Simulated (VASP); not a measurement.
## ThIr2: accuracy against cost in the SCF solver and PAW data sets

Aim: find what the SCF solver and PAW data sets change for ThIr2, and what they cost. The series runs use PBEsol. The SCF solver tried: ALGO = Normal; ALGO = Fast; ALGO = VeryFast; ALGO = All; ALGO = Damped; AMIX = 0.1, BMIX = 0.01; AMIX = 0.8; IMIX = 1, AMIX = 0.2. The PAW data sets tried: minimal 64: Th Ir; recommended 54: Th Ir; gw 64: Th Ir_sv_GW; soft 64: Th_s Ir. The start is a cell from a database of measured crystal structures.

Calculated with VASP 6.6.1; PBEsol; plane waves and PAW (Th, Ir), in the first sound run; inputs show where later runs differ.

## 1. The starting structure

It takes space group Fd-3m (No. 227, cubic). Conventional cell: a = 7.642 Å, b = 7.642 Å, c = 7.642 Å, α = 90.00°, β = 90.00°, γ = 90.00°. Nearest to Th lie 12 Ir at 3.17 Å and 4 Th at 3.31 Å. Ir has 6 Ir at 2.70 Å and 6 Th at 3.17 Å nearest. Farther neighbours are not listed.

## 2. SCF solver: ALGO = Normal

All solvers should reach one answer; they differ in cycles and robustness. PBEsol restores the gradient expansion of exchange and is tuned for the cells of solids.

INCAR

```
SYSTEM = ThIr2
PREC = Accurate
ENCUT = 400
EDIFF = 1E-06
NELM = 100
ISMEAR = -1
SIGMA = 0.05
LREAL = .FALSE.
ALGO = Normal
GGA = PS
NBANDS = 37
LASPH = .TRUE.
LORBIT = 11
LWAVE = .FALSE.
LCHARG = .FALSE.
KPAR = 4
ISIF = 2
```

POSCAR

```
ThIr2
1.0
    0.0000000000      3.8210000000      3.8210000000
    3.8210000000      0.0000000000      3.8210000000
    3.8210000000      3.8210000000      0.0000000000
Th Ir
2 4
Direct
    0.0000000000      0.0000000000      0.0000000000
    0.2500000000      0.2500000000      0.2500000000
    0.6250000000      0.6250000000      0.6250000000
    0.1250000000      0.6250000000      0.6250000000
    0.6250000000      0.6250000000      0.1250000000
    0.6250000000      0.1250000000      0.6250000000
```

KPOINTS

```
Automatic mesh
0
Gamma
5 5 5
0 0 0
```

PAW data sets: Th and Ir (PBE family, release 64).

On the command line:

```
$ mpirun -np 4 vasp_std
```

Output:

```text
[banner, memory and clock lines left out]
running    4 mpi-ranks, on    1 nodes
 distrk:  each k-point on    1 cores,    4 groups
 distr:  one band on    1 cores,    1 groups

 POSCAR found type information on POSCAR ThIr
 POSCAR found :  2 types and       6 ions
|                                                                             |
|               ----> ADVICE to this user running VASP <----                  |
|                                                                             |
|     You enforced a specific xc type in the INCAR file but a different       |
|     [... a line on the potential file left out ...]
|     I HOPE YOU KNOW WHAT YOU ARE DOING!                                     |
|                                                                             |

 LDA part: xc-table for (Slater+PW92), standard interpolation
 POSCAR, INCAR and KPOINTS ok, starting setup
 FFT: planning ... GRIDC
 FFT: planning ... GRID_SOFT
 FFT: planning ... GRID
 WAVECAR not read
 entering main loop
       N       E                     dE             d eps       ncg     rms          rms(c)
DAV:   1     0.569590068016E+03    0.56959E+03   -0.22256E+04   740   0.132E+03
DAV:   2     0.432529729631E+02   -0.52634E+03   -0.50605E+03   836   0.411E+02
DAV:   3    -0.578177170974E+02   -0.10107E+03   -0.98429E+02  1176   0.141E+02
DAV:   4    -0.650096259878E+02   -0.71919E+01   -0.70523E+01  1296   0.449E+01
DAV:   5    -0.652241696355E+02   -0.21454E+00   -0.21316E+00  1096   0.679E+00    0.660E+01
DAV:   6    -0.618113481585E+02    0.34128E+01   -0.21695E+01  1104   0.278E+01    0.247E+01
DAV:   7    -0.614351084787E+02    0.37624E+00   -0.18490E+01  1131   0.204E+01    0.266E+01
DAV:   8    -0.603622842674E+02    0.10728E+01   -0.72711E+00  1235   0.152E+01    0.101E+01
DAV:   9    -0.604237359533E+02   -0.61452E-01   -0.27645E-01  1003   0.297E+00    0.859E+00
DAV:  10    -0.603679851868E+02    0.55751E-01   -0.23079E-01   985   0.226E+00    0.142E+00
DAV:  11    -0.603696415421E+02   -0.16564E-02   -0.17301E-02  1120   0.708E-01    0.402E-01
DAV:  12    -0.603691209153E+02    0.52063E-03   -0.11587E-03  1070   0.182E-01    0.929E-01
DAV:  13    -0.603700403715E+02   -0.91946E-03   -0.13012E-02  1232   0.490E-01    0.215E+00
DAV:  14    -0.603707678028E+02   -0.72743E-03   -0.18389E-03  1278   0.178E-01    0.371E+00
DAV:  15    -0.603704326080E+02    0.33519E-03   -0.11433E-04  1120   0.633E-02    0.339E+00
DAV:  16    -0.603692998537E+02    0.11328E-02   -0.14130E-03  1225   0.175E-01    0.221E+00
DAV:  17    -0.603692063796E+02    0.93474E-04   -0.15503E-04  1232   0.558E-02    0.187E+00
DAV:  18    -0.603688849368E+02    0.32144E-03   -0.46536E-04  1291   0.990E-02    0.106E+00
DAV:  19    -0.603687501128E+02    0.13482E-03   -0.55458E-04  1312   0.102E-01    0.287E-01
DAV:  20    -0.603687485427E+02    0.15701E-05   -0.37151E-05  1270   0.268E-02    0.875E-02
DAV:  21    -0.603687476691E+02    0.87356E-06   -0.84244E-06  1128   0.124E-02
   1 F= -.60368748E+02 E0= -.60338172E+02  d E =-.611505E-01
```

Elapsed: 27 s, on 4 MPI ranks of Intel Xeon Platinum 8259CL at 2.50GHz (Skylake/Cascade Lake), shared host; peak memory 0.88 GiB; 1.7 min of CPU time.

Lines that name or quote the potential files are left out of all logs, and their timing lines are given in words.

Parts of OUTCAR (step 2):

```text
ion  position               nearest neighbor table
   1  0.000  0.000  0.000-   3 3.17   5 3.17   6 3.17   3 3.17   4 3.17   5 3.17   3 3.17   4 3.17
                             6 3.17   4 3.17   5 3.17   6 3.17   2 3.31   2 3.31   2 3.31   2 3.31
   2  0.250  0.250  0.250-   4 3.17   5 3.17   6 3.17   3 3.17   4 3.17   6 3.17   3 3.17   4 3.17
                             5 3.17   3 3.17   5 3.17   6 3.17   1 3.31   1 3.31   1 3.31   1 3.31
   3  0.625  0.625  0.625-   4 2.70   5 2.70   6 2.70   5 2.70   6 2.70   4 2.70   1 3.17   2 3.17
                             1 3.17   2 3.17   1 3.17   2 3.17
   4  0.125  0.625  0.625-   3 2.70   5 2.70   6 2.70   3 2.70   5 2.70   6 2.70   2 3.17   1 3.17
                             1 3.17   2 3.17   2 3.17   1 3.17
   5  0.625  0.625  0.125-   3 2.70   3 2.70   4 2.70   6 2.70   6 2.70   4 2.70   1 3.17   2 3.17
                             1 3.17   2 3.17   1 3.17   2 3.17
   6  0.625  0.125  0.625-   3 2.70   5 2.70   3 2.70   4 2.70   5 2.70   4 2.70   2 3.17   1 3.17
                             2 3.17   2 3.17   1 3.17   1 3.17

  LATTYP: Found a face centered cubic cell.
 ALAT       =     7.6420000000

 Subroutine GETGRP returns: Found 48 space group operations
 (whereof 24 operations were pure point group operations)

The static configuration has the point symmetry T_d .
 The point group associated with its full space group is O_h .

 Found     10 irreducible k-points:

   k-points           NKPTS =     10   k-points in BZ     NKDIM =     10   number of bands    NBANDS=     37

   dimension x,y,z NGX =    36 NGY =   36 NGZ =   36
   dimension x,y,z NGXF=    72 NGYF=   72 NGZF=   72

   ENCUT  =  400.0 eV  29.40 Ry    5.42 a.u.   8.81  8.81  8.81*2*pi/ulx,y,z

   NELECT =      60.0000    total number of electrons

 k-points in reciprocal lattice and weights: Automatic mesh
   0.00000000  0.00000000  0.00000000       0.008
   0.20000000  0.00000000  0.00000000       0.064
   0.40000000  0.00000000  0.00000000       0.064
   0.20000000  0.20000000  0.00000000       0.048
   0.40000000  0.20000000  0.00000000       0.192
  -0.40000000  0.20000000  0.00000000       0.192
  -0.20000000  0.20000000  0.00000000       0.096
   0.40000000  0.40000000  0.00000000       0.048
  -0.40000000  0.40000000  0.00000000       0.096
  -0.40000000  0.40000000  0.20000000       0.192

 average (electrostatic) potential at core
       1 -55.2163       2 -55.2163       3 -48.6147       4 -48.6147       5 -48.6147
       6 -48.6147

 E-fermi :   9.3430

 k-point     1 :       0.0000    0.0000    0.0000
  band No.  band energies     occupation
    ...
     24       8.3417      2.00000
     25       8.3417      2.00000
     26       8.3417      2.00000
     27       8.4630      2.00000
     28       8.4630      2.00000
     29       9.7410      0.00070
     30       9.7410      0.00070
     31       9.7410      0.00070
     32       9.7837      0.00030
     33      11.0727      0.00000
    ...

 k-point     2 :       0.2000    0.0000    0.0000
  band No.  band energies     occupation
    ...
     28       8.7460      1.99999
     29       8.7460      1.99999
     30       9.1850      1.91863
     31       9.3229      1.19818
     32       9.3229      1.19818
     33      10.9243      0.00000
     34      10.9243      0.00000
     35      11.1786      0.00000
     36      11.3245      0.00000
     37      11.4945      0.00000

 k-point     3 :       0.4000    0.0000    0.0000
  band No.  band energies     occupation
    ...
     26       8.2100      2.00000
     27       8.2100      2.00000
     28       8.7996      1.99996
     29       8.7996      1.99996
     30       9.3627      0.80514
     31       9.4249      0.32546
     32       9.4249      0.32546
     33      11.1841      0.00000
     34      11.1841      0.00000
     35      11.1877      0.00000
    ...

  Total       -0.9973166     -0.9973166     -0.9973166      0.0000000      0.0000000     -0.0000000
  in kB      -14.3213026    -14.3213026    -14.3213026      0.0000000      0.0000000     -0.0000000
  external PRESSURE =     -14.3213026 kB  Pullay stress =       0.0000000 kB

  energy-cutoff  :      400.00
  volume of cell :      111.57
      direct lattice vectors                 reciprocal lattice vectors
     0.000000000  3.821000000  3.821000000    -0.130855797  0.130855797  0.130855797
     3.821000000  0.000000000  3.821000000     0.130855797 -0.130855797  0.130855797
     3.821000000  3.821000000  0.000000000     0.130855797  0.130855797 -0.130855797

 POSITION                                       TOTAL-FORCE (eV/Angst)
 -----------------------------------------------------------------------------------
      0.00000      0.00000      0.00000         0.000000      0.000000      0.000000
      1.91050      1.91050      1.91050        -0.000000      0.000000     -0.000000
      4.77625      4.77625      4.77625         0.000000     -0.000000     -0.000000
      4.77625      2.86575      2.86575        -0.000000     -0.000000      0.000000
      2.86575      2.86575      4.77625         0.000000     -0.000000      0.000000
      2.86575      4.77625      2.86575        -0.000000     -0.000000      0.000000
 -----------------------------------------------------------------------------------
    total drift:                                0.000000      0.000000      0.000000

  FREE ENERGIE OF THE ION-ELECTRON SYSTEM (eV)
  ---------------------------------------------------
  free  energy   TOTEN  =       -60.3687476691 eV

  energy  without entropy=      -60.3075971264  energy(sigma->0) =      -60.33817240

 total charge
# of ion       s       p       d       f       tot
--------------------------------------------------
    1        2.159   5.790   1.170   0.491   9.610
    2        2.159   5.790   1.170   0.491   9.610
    3        0.721   0.634   7.038   0.000   8.392
    4        0.721   0.634   7.038   0.000   8.392
    5        0.721   0.634   7.038   0.000   8.392
    6        0.721   0.634   7.038   0.000   8.392
--------------------------------------------------
tot          7.200  14.116  30.490   0.982  52.789

[... 3 further parts left out ...]
```

The k-mesh is coarse for a metal. The PAW data sets were made with PBE, which is usual practice but a small mismatch for other functionals.

This step gave:

- SCF cycles: 21
- electrons: 60
- bands: 37
- irreducible k-points: 10
- symmetry operations: 48
- free energy (TOTEN): -60.3687 eV
- energy at zero smearing: -60.3382 eV
- Fermi energy: 9.343 eV
- pressure: -1.432 GPa
- metallic: yes

The series starts at -10.0564 eV an atom and -1.43 GPa, after 21 cycles in 27 s.

## 3. SCF solver: ALGO = Fast

INCAR, as its differences from that of step 2:

```diff
@@ -8,3 +8,3 @@
 LREAL = .FALSE.
-ALGO = Normal
+ALGO = Fast
 GGA = PS
```

POSCAR is that of step 2.

KPOINTS is that of step 2.

On the command line:

```
$ mpirun -np 4 vasp_std
```

Output:

```text
[banner, memory and clock lines left out]
running    4 mpi-ranks, on    1 nodes
[...]
[... a notice as in an earlier step ...]

 LDA part: xc-table for (Slater+PW92), standard interpolation
 POSCAR, INCAR and KPOINTS ok, starting setup
[...]
entering main loop
       N       E                     dE             d eps       ncg     rms          rms(c)
[... 5 cycles as in an earlier step ...]
RMM:   6    -0.612598757301E+02    0.39643E+01   -0.12887E+01   804   0.241E+01    0.301E+01
RMM:   7    -0.603697345165E+02    0.89014E+00   -0.48934E+00   884   0.142E+01    0.198E+01
RMM:   8    -0.603963845048E+02   -0.26650E-01   -0.32302E+00   986   0.104E+01    0.454E+00
RMM:   9    -0.603495408686E+02    0.46844E-01   -0.64818E-01   924   0.538E+00    0.802E-01
[...]
RMM:  23    -0.603687437090E+02    0.29785E-05   -0.22248E-05  1178   0.206E-02    0.921E-03
RMM:  24    -0.603687452827E+02   -0.15736E-05   -0.24738E-05  1190   0.174E-02    0.288E-02
RMM:  25    -0.603687458971E+02   -0.61444E-06   -0.79230E-06   730   0.983E-03
   1 F= -.60368746E+02 E0= -.60338158E+02  d E =-.611765E-01
```

Elapsed: 34 s, on 4 MPI ranks; peak memory 0.88 GiB.

From OUTCAR (step 3):

```text
  Total       -0.9990002     -0.9990002     -0.9990002     -0.0000000     -0.0000000     -0.0000000
  in kB      -14.3454786    -14.3454786    -14.3454786     -0.0000000     -0.0000000     -0.0000000
  external PRESSURE =     -14.3454786 kB  Pullay stress =       0.0000000 kB

 POSITION                                       TOTAL-FORCE (eV/Angst)
 -----------------------------------------------------------------------------------
      0.00000      0.00000      0.00000        -0.000000     -0.000000     -0.000000
      1.91050      1.91050      1.91050         0.000000      0.000000      0.000000
      4.77625      4.77625      4.77625        -0.000000      0.000000     -0.000000
      4.77625      2.86575      2.86575        -0.000000      0.000000      0.000000
      2.86575      2.86575      4.77625        -0.000000      0.000000     -0.000000
      2.86575      4.77625      2.86575        -0.000000      0.000000      0.000000
 -----------------------------------------------------------------------------------
    total drift:                                0.000000      0.000000      0.000000

  FREE ENERGIE OF THE ION-ELECTRON SYSTEM (eV)
  ---------------------------------------------------
  free  energy   TOTEN  =       -60.3687458971 eV

  energy  without entropy=      -60.3075693547  energy(sigma->0) =      -60.33815763

[... 2 parts as in an earlier step ...]

[... 1 further part left out ...]
[key lines of the parts left out:]
E-fermi :   9.3429
```

Against the first of the series the energy stays within 0.01 meV an atom and the pressure within 0.01 GPa, after 25 cycles in 34 s.

## 4. SCF solver: ALGO = VeryFast

INCAR, as its differences from that of step 3:

```diff
@@ -8,3 +8,3 @@
 LREAL = .FALSE.
-ALGO = Fast
+ALGO = VeryFast
 GGA = PS
```

POSCAR is that of step 3.

KPOINTS is that of step 3.

On the command line:

```
$ mpirun -np 4 vasp_std
```

Output:

```text
[... set-up lines as in an earlier step ...]
 entering main loop
       N       E                     dE             d eps       ncg     rms          rms(c)
RMM:   1     0.531299248072E+03    0.53130E+03   -0.19484E+04   370   0.118E+03
RMM:   2     0.125588814607E+03   -0.40571E+03   -0.45184E+03   370   0.340E+02
RMM:   3     0.289707142684E+02   -0.96618E+02   -0.10356E+03   370   0.179E+02
RMM:   4    -0.141487955154E+02   -0.43120E+02   -0.35324E+02   370   0.133E+02
[...]
RMM:  31    -0.603687066963E+02   -0.11468E-04   -0.11986E-04  1127   0.310E-02    0.400E-03
RMM:  32    -0.603687147336E+02   -0.80373E-05   -0.81837E-05   946   0.242E-02    0.474E-03
RMM:  33    -0.603687207646E+02   -0.60310E-05   -0.64887E-05   910   0.208E-02    0.348E-03
WARNING in EDDRMM: call to ZHEGV failed, returncode =   6  3     13
RMM:  34    -0.603687255156E+02   -0.47511E-05   -0.51369E-05   858   0.185E-02    0.268E-03
RMM:  35    -0.603687292395E+02   -0.37238E-05   -0.41024E-05   838   0.168E-02    0.179E-03
RMM:  36    -0.603687321691E+02   -0.29297E-05   -0.33426E-05   778   0.152E-02    0.827E-04
RMM:  37    -0.603687346321E+02   -0.24630E-05   -0.27613E-05   757   0.138E-02    0.135E-03
[...]
RMM:  41    -0.603687409783E+02   -0.12036E-05   -0.13190E-05   664   0.952E-03    0.869E-04
RMM:  42    -0.603687419381E+02   -0.95980E-06   -0.11124E-05   632   0.870E-03    0.776E-04
RMM:  43    -0.603687427463E+02   -0.80818E-06   -0.94526E-06   597   0.787E-03
   1 F= -.60368743E+02 E0= -.60338166E+02  d E =-.611544E-01
```

Run time: 48 s. Hardware: 4 MPI ranks; peak memory 0.9 GiB; 3.2 min of CPU time.

OUTCAR, selected parts (step 4):

```text
  Total       -1.0047477     -1.0047477     -1.0047477      0.0000000      0.0000000      0.0000000
  in kB      -14.4280124    -14.4280124    -14.4280124      0.0000000      0.0000000      0.0000000
  external PRESSURE =     -14.4280124 kB  Pullay stress =       0.0000000 kB

 POSITION                                       TOTAL-FORCE (eV/Angst)
 -----------------------------------------------------------------------------------
      0.00000      0.00000      0.00000        -0.000000     -0.000000     -0.000000
      1.91050      1.91050      1.91050         0.000000      0.000000      0.000000
      4.77625      4.77625      4.77625         0.000000     -0.000000     -0.000000
      4.77625      2.86575      2.86575         0.000000     -0.000000     -0.000000
      2.86575      2.86575      4.77625         0.000000     -0.000000     -0.000000
      2.86575      4.77625      2.86575         0.000000     -0.000000     -0.000000
 -----------------------------------------------------------------------------------
    total drift:                                0.000000      0.000000      0.000000

  FREE ENERGIE OF THE ION-ELECTRON SYSTEM (eV)
  ---------------------------------------------------
  free  energy   TOTEN  =       -60.3687427463 eV

  energy  without entropy=      -60.3075883830  energy(sigma->0) =      -60.33816556

[... 2 parts as in an earlier step ...]

[... 1 further part left out ...]
[key lines of the parts left out:]
E-fermi :   9.3430
```

Against the first of the series the energy stays within 0.01 meV an atom; the pressure moves by -0.01 GPa, after 43 cycles in 48 s.

[end of part 1 of 3]

[Lines on the potential files, build, host, timing and source positions are cut from VASP's logs without a mark.]

[Logs are printed without paths, hosts, clocks, repeated set-up lines and the standing remarks that a program may print on its own settings, such as how far it seeks lower states.]

[Hosts, paths, dates, database ids (printed as entryN), source tags and the programs' standing remarks are cut or masked in the printed files.]

[A measured line is paired with the nearest computed mode of its activity, which favours agreement.]

[In band tables of VASP the shares of atoms and orbitals are scaled to a sum of 1 inside the atoms' spheres.]
